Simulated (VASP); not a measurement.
# Ti3Zn (Pm-3m) in VASP: further runs

The runs below take Ti3Zn through single point, with r2SCAN.

Everything below comes from runs of VASP 6.6.1. Logs are shortened: lines on timing, memory, paths and dates and some standing lists are left out, and cuts for length are marked.

## 1. The cell of the first run

The structure is cubic, space group Pm-3m (No. 221). The conventional cell has a = 3.837 Å, b = 3.837 Å, c = 3.837 Å, α = 90.00°, β = 90.00°, γ = 90.00°. Ti (site symmetry 4/mmm) has 8 Ti at 2.71 Å and 4 Zn at 2.71 Å within 3.6 Å. Within 3.6 Å of Zn (site symmetry m-3m) lie 12 Ti at 2.71 Å.

## 2. Single point, r2SCAN

POSCAR

```
Ti3Zn
1.0
    3.8367312809      0.0000000000      0.0000000000
    0.0000000000      3.8367312809      0.0000000000
    0.0000000000      0.0000000000      3.8367312809
Ti Zn
3 1
Direct
    0.0000000000      0.5000000000      0.5000000000
    0.5000000000      0.0000000000      0.5000000000
    0.5000000000      0.5000000000      0.0000000000
    0.0000000000      0.0000000000      0.0000000000
```

INCAR.step1

```
  ALGO = Normal
  EDIFF = 1E-4
  ENCUT = 520
  GGA = PE
  ISMEAR = -1
  LASPH = T
  LCHARG = F
  LREAL = F
  LWAVE = T
  NBANDS = 32
  NELM = 100
  PREC = Accurate
  SIGMA = 0.05
```

INCAR.step2

```
  ALGO = Normal
  EDIFF = 1E-7
  ENCUT = 520
  ISIF = 2
  ISMEAR = -1
  ISTART = 1
  LASPH = T
  LCHARG = F
  LMIXTAU = T
  LREAL = F
  LWAVE = F
  METAGGA = R2SCAN
  NBANDS = 32
  NELM = 100
  PREC = Accurate
  SIGMA = 0.05
```

KPOINTS

```
k-points
0
Gamma
  6 6 6
```

Potentials or basis: VASP PAW PBE potentials, release 64 (Ti_sv, Zn).

Launch:

```
$ cat potpaw_PBE.64/Ti_sv/POTCAR potpaw_PBE.64/Zn/POTCAR > POTCAR
$ cp INCAR.step1 INCAR
$ mpirun -np 1 vasp_std > vasp.out
$ cp INCAR.step2 INCAR
$ mpirun -np 1 vasp_std > vasp.out
```

OUTCAR:

```text
EDIFF = 1E-7
   ENCUT = 520
   ISIF = 2
   ISMEAR = -1
   ISTART = 1
   LASPH = T
   LREAL = F
   METAGGA = R2SCAN
   NELM = 100
   PREC = Accurate

 ion  position               nearest neighbor table
   1  0.000  0.500  0.500-   2 2.71   3 2.71   4 2.71   3 2.71   4 2.71   2 2.71   4 2.71   4 2.71
                             2 2.71   3 2.71   3 2.71   2 2.71
   2  0.500  0.000  0.500-   1 2.71   3 2.71   4 2.71   3 2.71   4 2.71   1 2.71   3 2.71   3 2.71
                             1 2.71   4 2.71   4 2.71   1 2.71
   3  0.500  0.500  0.000-   1 2.71   2 2.71   4 2.71   1 2.71   2 2.71   2 2.71   4 2.71   2 2.71
                             1 2.71   4 2.71   1 2.71   4 2.71
   4  0.000  0.000  0.000-   1 2.71   2 2.71   3 2.71   1 2.71   2 2.71   1 2.71   3 2.71   1 2.71
                             2 2.71   3 2.71   2 2.71   3 2.71

  LATTYP: Found a simple cubic cell.
 ALAT       =     3.8367312809

  Lattice vectors:

 A1 = (   3.8367312809,   0.0000000000,   0.0000000000)
 A2 = (   0.0000000000,   3.8367312809,   0.0000000000)
 A3 = (   0.0000000000,   0.0000000000,   3.8367312809)

Analysis of symmetry for initial positions (statically):
=====================================================================
 Subroutine PRICEL returns:
 Original cell was already a primitive cell.

 Routine SETGRP: Setting up the symmetry group for a
 simple cubic supercell.

 Subroutine GETGRP returns: Found 48 space group operations
 (whereof 48 operations were pure point group operations)
 out of a pool of 48 trial point group operations.

The static configuration has the point symmetry O_h .

Analysis of symmetry for dynamics (positions and initial velocities):
=====================================================================
 Subroutine PRICEL returns:
 Original cell was already a primitive cell.

 Routine SETGRP: Setting up the symmetry group for a
 simple cubic supercell.

 Subroutine GETGRP returns: Found 48 space group operations
 (whereof 48 operations were pure point group operations)
 out of a pool of 48 trial point group operations.

The dynamic configuration has the point symmetry O_h .

 Subroutine INISYM returns: Found 48 space group operations
 (whereof 48 operations are pure point group operations),
 and found     1 'primitive' translations
[... 88 lines left out ...]
   ISPIN  =      1    spin polarized calculation?
   LNONCOLLINEAR =      F non collinear calculations
   LSORBIT =      F    spin-orbit coupling
   LASPH  =      T    aspherical Exc in radial PAW
   ENCUT  =  520.0 eV  38.22 Ry    6.18 a.u.   7.13  7.13  7.13*2*pi/ulx,y,z
   NELM   =    100;   NELMIN=  2; NELMDL=  0     # of ELM steps
   EDIFF  = 0.1E-06   stopping-criterion for ELM
   LREAL  =      F    real-space projection
   EDIFFG = 0.1E-05   stopping-criterion for IOM
   NSW    =      0    number of steps for IOM
   IBRION =     -1    ionic relax: 0-MD 1-quasi-New 2-CG
   NFREE  =      0    steps in history (QN), initial steepest desc. (CG)
   ISIF   =      2    stress and relaxation
   ISYM   =      2    0-nonsym 1-usesym 2-fastsym
   POTIM  = 0.5000    time-step for ionic-motion
   TEBEG  =    0.0;   TEEND  =   0.0 temperature during run
   PSTRESS=    0.0 pullay stress
   NELECT =      48.0000    total number of electrons
   NUPDOWN=      -1.0000    fix difference up-down
   EMIN   =  10.00;   EMAX   =-10.00  energy-range for DOS
   EFERMI =   0.00;   METHOD = LEGACY
   ISMEAR =    -1;   SIGMA  =   0.05  broadening in eV -4-tet -1-fermi 0-gaus
   EFERMI_NEDOS =   21; number of points for ismear=-14 and -15
   IALGO  =     38    algorithm
   IMIX   =      4    mixing-type and parameters
     AMIX     =   0.40;   BMIX     =  1.00
     AMIX_MAG =   1.60;   BMIX_MAG =  1.00
  volume/ion in A,a.u.               =      14.12        95.28
  Fermi-wavevector in a.u.,A,eV,Ry     =   1.550698  2.930394 32.717439  2.404664
  Thomas-Fermi vector in A             =   2.655324
   LORBIT       =      0    0 simple, 1 ext, 2 COOP (PROOUT), +10 PAW based schemes
   METAGGA = R2SCAN    functional components
   LHFCALC =     F    Hartree Fock is set to
   AEXX    =    0.0000 exact exchange contribution
   IVDW    =     0    specifies the selected vdW correction
   LEPSILON=     F    determine dielectric tensor
   LRPA    =     F    only Hartree local field effects (RPA)
 non-spin polarized calculation
  energy-cutoff  :      520.00
  volume of cell :       56.48
 maximum number of plane-waves:      1568
 NGX is ok and might be reduce to    30
   NGX = 15   NGY = 15   NGZ = 15

 number of electron      48.0000007 magnetization

 Free energy of the ion-electron system (eV)
  ---------------------------------------------------
  ext. energy  EPLUGINS =         0.00000000
  ---------------------------------------------------
  free energy    TOTEN  =       -47.80896263 eV

  energy without entropy =      -47.77508548  energy(sigma->0) =      -47.79202405

 E-fermi :   8.6090     XC(G=0): -13.4423

 val. band max:        8.5828973104   @ k =   0.3333   0.3333   0.1667
 cond. band min:       8.6155307762   @ k =   0.5000   0.3333   0.1667
 fundamental gap:      0.0326334658
 Fermi energy:         8.6090229852

 k-point     1 :       0.0000    0.0000    0.0000
  band No.  band energies     occupation
      1     -50.0957      2.00000
      2     -49.8104      2.00000
      3     -49.8104      2.00000
      4     -25.6443      2.00000
      5     -25.6443      2.00000
      6     -25.6443      2.00000
[... 689 lines left out ...]
     31      11.2237      0.00000
     32      11.8576      0.00000

------------------------ aborting loop because EDIFF is reached ----------------------------------------

  FORCE on cell =-STRESS in cart. coord.  units (eV):
  Direction    XX          YY          ZZ          XY          YZ          ZX
  --------------------------------------------------------------------------------------
  -------------------------------------------------------------------------------------
  Total        6.8006201      6.8006201      6.8006201      0.0000000      0.0000000     -0.0000000
  in kB      192.9189772    192.9189772    192.9189772      0.0000000      0.0000000     -0.0000000
  external PRESSURE =     192.9189772 kB  Pullay stress =       0.0000000 kB

 VOLUME and BASIS-vectors are now :
 -----------------------------------------------------------------------------
  energy-cutoff  :      520.00
  volume of cell :       56.48
      direct lattice vectors                 reciprocal lattice vectors
     3.836731281  0.000000000  0.000000000     0.260638530  0.000000000  0.000000000
     0.000000000  3.836731281  0.000000000     0.000000000  0.260638530  0.000000000
     0.000000000  0.000000000  3.836731281     0.000000000  0.000000000  0.260638530

 POSITION                                       TOTAL-FORCE (eV/Angst)
 -----------------------------------------------------------------------------------
      0.00000      1.91837      1.91837         0.000000      0.000000      0.000000
      1.91837      0.00000      1.91837         0.000000      0.000000      0.000000
      1.91837      1.91837      0.00000         0.000000      0.000000      0.000000
      0.00000      0.00000      0.00000         0.000000      0.000000      0.000000
 -----------------------------------------------------------------------------------
    total drift:                                0.000000      0.000000     -0.000000

  FREE ENERGIE OF THE ION-ELECTRON SYSTEM (eV)
  ---------------------------------------------------
  free  energy   TOTEN  =       -47.8089626260 eV

  energy  without entropy=      -47.7750854785  energy(sigma->0) =      -47.79202405
```

OSZICAR.step1:

```text
N       E                     dE             d eps       ncg     rms          rms(c)
DAV:   1     0.555762277323E+03    0.55576E+03   -0.24222E+04  1296   0.209E+03
DAV:   2     0.412893099638E+02   -0.51447E+03   -0.49993E+03  1288   0.552E+02
DAV:   3    -0.221846650784E+02   -0.63474E+02   -0.60648E+02  2128   0.169E+02
DAV:   4    -0.270248060618E+02   -0.48401E+01   -0.47912E+01  1824   0.439E+01
DAV:   5    -0.272352581592E+02   -0.21045E+00   -0.21041E+00  1736   0.762E+00    0.176E+01
DAV:   6    -0.245547178600E+02    0.26805E+01   -0.10157E+01  1584   0.318E+01    0.565E+00
DAV:   7    -0.245711225888E+02   -0.16405E-01   -0.11425E+00  1840   0.756E+00    0.274E+00
DAV:   8    -0.245949919311E+02   -0.23869E-01   -0.21898E-01  1688   0.473E+00    0.156E+00
DAV:   9    -0.246049761606E+02   -0.99842E-02   -0.63186E-02  1624   0.252E+00    0.206E-01
DAV:  10    -0.246038570672E+02    0.11191E-02   -0.16745E-02  1848   0.901E-01    0.264E-01
DAV:  11    -0.246043611590E+02   -0.50409E-03   -0.25275E-03  1688   0.376E-01    0.890E-02
DAV:  12    -0.246043431106E+02    0.18048E-04   -0.32393E-04  1208   0.126E-01
   1 F= -.24604343E+02 E0= -.24586447E+02  d E =-.357920E-01
```

It took 2.1 min on 1 thread of AMD EPYC 9R45 (Zen 5), shared host; peak memory 0.16 GiB.

What came out:

```yaml
Free_energy: -47.8090 eV
Pressure: 19.3 GPa
Band_gap_on_the_k_mesh: zero (bands 24 and 25 overlap by 0.45 eV)
```

Caveat: the PAW data sets were made with another functional, which shifts forces and pressure a little.

(Part 1 of 3 ends here.)
